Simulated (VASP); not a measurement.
GaSe (space group P6_3/mmc): the band gap from VASP (plane waves, PAW) at several levels of theory. Gaps are without spin-orbit coupling. Each level names its cell: its own relaxed one, PBE's, or the starting one. A gap is the smallest over the k-mesh and a band path; hybrids may have named points in place of the path, and GW has the mesh alone.  Without a dispersion term in the relaxation, distances and binding between the weakly bound layers, chains or molecules are unreliable, and so is what depends on them. mBJ is a potential without an energy functional, so only the levels count.

| level | band gap (eV) | error against measurement (eV) |
|---|---|---|
| PBEsol (own cell) | 0.93 | -1.09 |
| mBJ (TB09) (PBE cell) | 2.20 | +0.18 |

Measured: 2.02 eV (as given by Sangtae Kim et al., Scientific Data (2020), doi:10.1038/s41597-020-00723-8).

The two rows differ in cell as well as in level: the PBE cell under mBJ has c = 17.45 Å, against 16.16 Å for PBEsol's, so the gap between their values isn't the functional's effect alone.

The cell of the PBEsol (own cell) run:

```
GaSe
1.0
    3.74941     0.00000     0.00000
   -1.87470     3.24708     0.00000
    0.00000     0.00000    16.15675
Ga Se
4 4
Direct
  0.33333   0.66667   0.17477
  0.66667   0.33333   0.82523
  0.66667   0.33333   0.67477
  0.33333   0.66667   0.32523
  0.33333   0.66667   0.60233
  0.66667   0.33333   0.39767
  0.66667   0.33333   0.10233
  0.33333   0.66667   0.89767
```

Only levels that ran to the end are used. Left out are those held back, those with too coarse a band path, GW runs whose mesh misses a band edge, hybrids' fits of cells that aren't cubic and levels without matching references; a question may draw on a part of the rest.

The structure comes from a computed database's GaSe entry (P6_3/mmc).
